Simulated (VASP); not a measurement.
# Si (P6/mmm) in VASP: single point with r2SCAN

Aim: the single point of Si with r2SCAN.

All numbers are computed with VASP 6.6.1; they aren't measurements. Logs are shortened: lines on timing, memory, paths and dates and some standing lists are left out, and cuts for length are marked.

## 1. The cell of the first run

Symmetry: P6/mmm, No. 191, hexagonal system. The conventional cell has a = 2.527 Å, b = 2.527 Å, c = 2.373 Å, α = 90.00°, β = 90.00°, γ = 120.00°. Si (site symmetry 6/mmm) has 8 Si at 2.37 to 2.53 Å within 3.1 Å.

## 2. Single point, r2SCAN

Contents of POSCAR:

```
Si
1.0
    2.5270000000      0.0000000000      0.0000000000
   -1.2635000000      2.1884461954      0.0000000000
    0.0000000000      0.0000000000      2.3730000000
Si
1
Direct
    0.0000000000      0.0000000000      0.0000000000
```

Contents of INCAR.step1:

```
  PREC = Accurate
  ENCUT = 520
  ISMEAR = -1
  SIGMA = 0.15
  LREAL = F
  LASPH = T
  NELM = 100
  NBANDS = 8
  GGA = PE
  ALGO = Normal
  EDIFF = 1E-4
  LWAVE = T
  LCHARG = F
```

Contents of INCAR.step2:

```
  PREC = Accurate
  ENCUT = 520
  EDIFF = 1E-6
  ISMEAR = -1
  SIGMA = 0.15
  LREAL = F
  LASPH = T
  NELM = 100
  ALGO = Normal
  ISIF = 2
  LWAVE = F
  LCHARG = F
  METAGGA = R2SCAN
  LMIXTAU = T
  NBANDS = 8
  ISTART = 1
```

Contents of KPOINTS:

```
Automatic mesh
0
Gamma
  15 15 14
```

Potentials or basis: VASP PAW PBE potentials, release 64 (Si).

Run with:

```sh
$ cat potpaw_PBE.64/Si/POTCAR > POTCAR
$ cp INCAR.step1 INCAR
$ mpirun -np 1 vasp_std > vasp.out
$ cp INCAR.step2 INCAR
$ mpirun -np 1 vasp_std > vasp.out
```

OUTCAR:

```text
PREC = Accurate
   ENCUT = 520
   EDIFF = 1E-6
   ISMEAR = -1
   LREAL = F
   LASPH = T
   NELM = 100
   ISIF = 2
   METAGGA = R2SCAN
   ISTART = 1

 ion  position               nearest neighbor table
   1  0.000  0.000  0.000-

  LATTYP: Found a hexagonal cell.
 ALAT       =     2.5270000000
 C/A-ratio  =     0.9390581717

  Lattice vectors:

 A1 = (   2.5270000000,   0.0000000000,   0.0000000000)
 A2 = (  -1.2635000000,   2.1884461954,   0.0000000000)
 A3 = (   0.0000000000,   0.0000000000,   2.3730000000)

Analysis of symmetry for initial positions (statically):
=====================================================================
 Subroutine PRICEL returns:
 Original cell was already a primitive cell.

 Routine SETGRP: Setting up the symmetry group for a
 hexagonal supercell.

 Subroutine GETGRP returns: Found 24 space group operations
 (whereof 24 operations were pure point group operations)
 out of a pool of 24 trial point group operations.

The static configuration has the point symmetry D_6h.

Analysis of symmetry for dynamics (positions and initial velocities):
=====================================================================
 Subroutine PRICEL returns:
 Original cell was already a primitive cell.

 Routine SETGRP: Setting up the symmetry group for a
 hexagonal supercell.

 Subroutine GETGRP returns: Found 24 space group operations
 (whereof 24 operations were pure point group operations)
 out of a pool of 24 trial point group operations.

The dynamic configuration has the point symmetry D_6h.

 Subroutine INISYM returns: Found 24 space group operations
 (whereof 24 operations are pure point group operations),
 and found     1 'primitive' translations

----------------------------------------------------------------------------------------

                                     Primitive cell

  volume of cell :      13.1232

  direct lattice vectors                    reciprocal lattice vectors
     2.527000000  0.000000000  0.000000000     0.395726157  0.228472604  0.000000000
    -1.263500000  2.188446195  0.000000000     0.000000000  0.456945207  0.000000000
     0.000000000  0.000000000  2.373000000     0.000000000  0.000000000  0.421407501

  length of vectors
     2.527000000  2.527000000  2.373000000     0.456945207  0.456945207  0.421407501

  position of ions in fractional coordinates (direct lattice)
     0.000000000  0.000000000  0.000000000

  ion indices of the primitive-cell ions
   primitive index   ion index
                 1           1

----------------------------------------------------------------------------------------

 KPOINTS: Automatic mesh

Automatic generation of k-mesh.
 Grid dimensions read from file:
 generate k-points for:   15   15   14

 Generating k-lattice:

  Cartesian coordinates                     Fractional coordinates (reciprocal lattice)
     0.026381744  0.015231507  0.000000000     0.066666667  0.000000000  0.000000000
     0.000000000  0.030463014  0.000000000     0.000000000  0.066666667  0.000000000
     0.000000000  0.000000000  0.030100536     0.000000000  0.000000000  0.071428571

  Length of vectors
     0.030463014  0.030463014  0.030100536

  Shift w.r.t. Gamma in fractional coordinates (k-lattice)
     0.000000000  0.000000000  0.000000000

 Subroutine IBZKPT returns following result:
 ===========================================

 Found    216 irreducible k-points:

 Following reciprocal coordinates:
            Coordinates               Weight
  0.000000  0.000000  0.000000      1.000000
  0.066667 -0.000000  0.000000      6.000000
  0.133333  0.000000  0.000000      6.000000
  0.200000  0.000000  0.000000      6.000000
  0.266667  0.000000  0.000000      6.000000
  0.333333  0.000000  0.000000      6.000000
[... 16 lines left out ...]
  0.333333  0.200000  0.000000     12.000000
  0.400000  0.200000  0.000000      6.000000
 [... further k-points ...]
   k-points           NKPTS =    216   k-points in BZ     NKDIM =    216   number of bands    NBANDS=      8
   number of dos      NEDOS =    301   number of ions     NIONS =      1
   total plane-waves  NPLWV =   7200
   dimension x,y,z NGX =    20 NGY =   20 NGZ =   18
   dimension x,y,z NGXF=    40 NGYF=   40 NGZF=   36
   ions per type =               1
   NGX,Y,Z   is equivalent  to a cutoff of  13.16, 13.16, 12.61 a.u.
   NGXF,Y,Z  is equivalent  to a cutoff of  26.32, 26.32, 25.22 a.u.
 SYSTEM =  unknown system
   PREC   = accura    normal or accurate (medium, high low for compatibility)
   ISTART =      1    job   : 0-new  1-cont  2-samecut
   ICHARG =      0    charge: 1-file 2-atom 10-const
   ISPIN  =      1    spin polarized calculation?
   LNONCOLLINEAR =      F non collinear calculations
   LSORBIT =      F    spin-orbit coupling
   LASPH  =      T    aspherical Exc in radial PAW
   ENCUT  =  520.0 eV  38.22 Ry    6.18 a.u.   4.70  4.70  4.41*2*pi/ulx,y,z
   NELM   =    100;   NELMIN=  2; NELMDL=  0     # of ELM steps
   EDIFF  = 0.1E-05   stopping-criterion for ELM
   LREAL  =      F    real-space projection
   EDIFFG = 0.1E-04   stopping-criterion for IOM
   NSW    =      0    number of steps for IOM
   IBRION =     -1    ionic relax: 0-MD 1-quasi-New 2-CG
   NFREE  =      0    steps in history (QN), initial steepest desc. (CG)
   ISIF   =      2    stress and relaxation
   ISYM   =      2    0-nonsym 1-usesym 2-fastsym
   POTIM  = 0.5000    time-step for ionic-motion
   TEBEG  =    0.0;   TEEND  =   0.0 temperature during run
   PSTRESS=    0.0 pullay stress
   NELECT =       4.0000    total number of electrons
   NUPDOWN=      -1.0000    fix difference up-down
   EMIN   =  10.00;   EMAX   =-10.00  energy-range for DOS
   EFERMI =   0.00;   METHOD = LEGACY
   ISMEAR =    -1;   SIGMA  =   0.15  broadening in eV -4-tet -1-fermi 0-gaus
   EFERMI_NEDOS =   21; number of points for ismear=-14 and -15
   IALGO  =     38    algorithm
   IMIX   =      4    mixing-type and parameters
     AMIX     =   0.40;   BMIX     =  1.00
     AMIX_MAG =   1.60;   BMIX_MAG =  1.00
  volume/ion in A,a.u.               =      13.12        88.56
  Fermi-wavevector in a.u.,A,eV,Ry     =   1.101747  2.082000 16.515384  1.213846
  Thomas-Fermi vector in A             =   2.238179
   LORBIT       =      0    0 simple, 1 ext, 2 COOP (PROOUT), +10 PAW based schemes
   METAGGA = R2SCAN    functional components
   LHFCALC =     F    Hartree Fock is set to
   AEXX    =    0.0000 exact exchange contribution
   IVDW    =     0    specifies the selected vdW correction
   LEPSILON=     F    determine dielectric tensor
   LRPA    =     F    only Hartree local field effects (RPA)
 non-spin polarized calculation
  energy-cutoff  :      520.00
  volume of cell :       13.12
 maximum number of plane-waves:       369
 NGX is ok and might be reduce to    20
   NGX =  9   NGY =  9   NGZ =  9

 number of electron       4.0000000 magnetization

 Free energy of the ion-electron system (eV)
  ---------------------------------------------------
  ext. energy  EPLUGINS =         0.00000000
  ---------------------------------------------------
  free energy    TOTEN  =        -8.24428153 eV

  energy without entropy =       -8.22121655  energy(sigma->0) =       -8.23274904

 E-fermi :  11.2371     XC(G=0): -12.1748

 val. band max:       11.2354432892   @ k =   0.4000   0.1333   0.4286
 cond. band min:      11.3070730133   @ k =   0.0667  -0.0000   0.2143
 fundamental gap:      0.0716297241
 Fermi energy:        11.2371490653

 k-point     1 :       0.0000    0.0000    0.0000
  band No.  band energies     occupation
      1      -4.7838      2.00000
      2      19.2046      0.00000
      3      20.5858      0.00000
      4      23.5965      0.00000
      5      23.5965      0.00000
      6      24.6847      0.00000
      7      24.6847      0.00000
      8      30.6405      0.00000

 k-point     2 :       0.0667   -0.0000    0.0000
  band No.  band energies     occupation
      1      -4.6415      2.00000
      2      18.7926      0.00000
      3      20.7056      0.00000
      4      22.0713      0.00000
      5      22.3528      0.00000
      6      25.1767      0.00000
      7      26.1716      0.00000
      8      32.1535      0.00000

 k-point     3 :       0.1333    0.0000    0.0000
  band No.  band energies     occupation
      1      -4.2155      2.00000
      2      17.1041      0.00000
      3      20.5667      0.00000
      4      20.9280      0.00000
      5      21.0647      0.00000
      6      25.4638      0.00000
      7      28.3227      0.00000
      8      35.0114      0.00000

 k-point     4 :       0.2000    0.0000    0.0000
  band No.  band energies     occupation
      1      -3.5076      2.00000
      2      14.4360      0.00000
      3      19.7228      0.00000
      4      19.7977      0.00000
      5      21.6625      0.00000
      6      25.8857      0.00000
      7      30.7268      0.00000
      8      36.7806      0.00000

 k-point     5 :       0.2667    0.0000    0.0000
  band No.  band energies     occupation
      1      -2.5211      2.00000
      2      11.6180      0.14631
      3      18.7558      0.00000
      4      19.2159      0.00000
      5      22.4971      0.00000
      6      26.6401      0.00000
      7      33.3398      0.00000
      8      34.6161      0.00000

 k-point     6 :       0.3333    0.0000    0.0000
  band No.  band energies     occupation
      1      -1.2604      2.00000
      2       8.9143      2.00000
      3      18.0301      0.00000
      4      18.7290      0.00000
      5      23.5641      0.00000
      6      27.7411      0.00000
      7      32.3783      0.00000
      8      36.0977      0.00000

 k-point     7 :       0.4000    0.0000    0.0000
  band No.  band energies     occupation
      1       0.2683      2.00000
      2       6.4035      2.00000
      3      17.5464      0.00000
      4      18.3735      0.00000
      5      24.8490      0.00000
      6      29.1399      0.00000
      7      30.2742      0.00000
      8      35.0483      0.00000

 k-point     8 :       0.4667    0.0000    0.0000
  band No.  band energies     occupation
      1       2.0523      2.00000
      2       4.1240      2.00000
      3      17.3046      0.00000
      4      18.1864      0.00000
      5      26.2616      0.00000
      6      28.4418      0.00000
      7      30.6778      0.00000
      8      33.1937      0.00000

 k-point     9 :       0.0667    0.0667    0.0000
  band No.  band energies     occupation
      1      -4.3574      2.00000
      2      17.8715      0.00000
      3      19.9769      0.00000
      4      20.9450      0.00000
      5      22.0662      0.00000
      6      25.6277      0.00000
      7      27.3462      0.00000
      8      34.4729      0.00000

 k-point    10 :       0.1333    0.0667    0.0000
  band No.  band energies     occupation
      1      -3.7905      2.00000
      2      15.8480      0.00000
      3      18.0745      0.00000
      4      21.4235      0.00000
      5      21.8638      0.00000
      6      25.9776      0.00000
      7      29.1147      0.00000
      8      36.8791      0.00000
[... 78 lines left out ...]
 k-point    18 :       0.2667    0.1333    0.0000
  band No.  band energies     occupation
      1      -0.8418      2.00000
      2       9.3055      1.99999
      3      13.2195      0.00000
      4      23.3870      0.00000
      5      23.9170      0.00000
      6      28.3205      0.00000
      7      32.5984      0.00000
      8      33.7044      0.00000

 k-point    19 :       0.3333    0.1333    0.0000
  band No.  band energies     occupation
      1       0.6836      2.00000
      2       6.8041      2.00000
      3      12.7104      0.00011
      4      23.3502      0.00000
      5      25.1935      0.00000
      6      29.5957      0.00000
      7      30.5883      0.00000
      8      34.9402      0.00000

 k-point    20 :       0.4000    0.1333    0.0000
  band No.  band energies     occupation
      1       2.4641      2.00000
      2       4.5301      2.00000
      3      12.4566      0.00059
      4      23.2908      0.00000
      5      26.5779      0.00000
      6      28.8143      0.00000
      7      31.0631      0.00000
      8      33.5356      0.00000

 k-point    21 :       0.2000    0.2000    0.0000
  band No.  band energies     occupation
      1      -0.9810      2.00000
      2      10.8851      1.82541
      3      11.4112      0.47724
      4      23.7994      0.00000
      5      24.5635      0.00000
      6      28.4776      0.00000
      7      32.2526      0.00000
      8      33.3887      0.00000

 k-point    22 :       0.2667    0.2000    0.0000
  band No.  band energies     occupation
      1       0.4078      2.00000
      2       8.5163      2.00000
      3      10.5275      1.98252
      4      24.9649      0.00000
      5      25.4112      0.00000
      6      29.5409      0.00000
      7      31.8074      0.00000
      8      33.7171      0.00000

 k-point    23 :       0.3333    0.2000    0.0000
  band No.  band energies     occupation
      1       2.0590      2.00000
      2       6.1381      2.00000
      3      10.1269      1.99878
      4      25.7878      0.00000
      5      26.3035      0.00000
      6      30.0513      0.00000
      7      30.8459      0.00000
      8      33.8690      0.00000

 k-point    24 :       0.4000    0.2000    0.0000
  band No.  band energies     occupation
      1       3.8201      2.00000
      2       4.1313      2.00000
      3       9.9952      1.99949
      4      25.8804      0.00000
      5      27.3210      0.00000
      6      28.8705      0.00000
      7      31.9108      0.00000
      8      33.5430      0.00000

 [... further k-points ...]
[... 5 lines left out ...]
  --------------------------------------------------------------------------------------
  -------------------------------------------------------------------------------------
  Total        1.6331934      1.6331934      1.5304161      0.0000000      0.0000000      0.0000000
  in kB      199.3927365    199.3927365    186.8448993      0.0000000      0.0000000      0.0000000
  external PRESSURE =     195.2101241 kB  Pullay stress =       0.0000000 kB

 VOLUME and BASIS-vectors are now :
 -----------------------------------------------------------------------------
  energy-cutoff  :      520.00
  volume of cell :       13.12
      direct lattice vectors                 reciprocal lattice vectors
     2.527000000  0.000000000  0.000000000     0.395726157  0.228472604  0.000000000
    -1.263500000  2.188446195  0.000000000     0.000000000  0.456945207  0.000000000
     0.000000000  0.000000000  2.373000000     0.000000000  0.000000000  0.421407501

 POSITION                                       TOTAL-FORCE (eV/Angst)
 -----------------------------------------------------------------------------------
      0.00000      0.00000      0.00000         0.000000      0.000000      0.000000
 -----------------------------------------------------------------------------------
    total drift:                               -0.000000     -0.000000      0.000000

  FREE ENERGIE OF THE ION-ELECTRON SYSTEM (eV)
  ---------------------------------------------------
  free  energy   TOTEN  =        -8.2442815288 eV

  energy  without entropy=       -8.2212165518  energy(sigma->0) =       -8.23274904
```

It took 48 s on 1 thread of Intel Xeon 6975P-C, shared host; peak memory 0.13 GiB.

Results:

| Item | Value |
| --- | --- |
| Free energy | -8.2443 eV |
| Pressure | 19.5 GPa |
| Band gap on the k mesh | zero (band 2 reaches 19.20 eV, above the bottom of band 3 at 5.75 eV) |

Levels at points of the mesh, in eV from the Fermi level:
| k point | band 1 | band 2 | band 3 | band 4 | band 5 | band 6 |
| --- | --- | --- | --- | --- | --- | --- |
| (0.00, 0.00, 0.00) | -16.02 | 7.97 | 9.35 | 12.36 | 12.36 | 13.45 |
| (0.00, 0.00, 0.50) | -10.21 | -8.46 | 16.65 | 16.65 | 17.07 | 17.07 |

Caveat: the PAW data sets were made with another functional, which shifts forces and pressure a little.
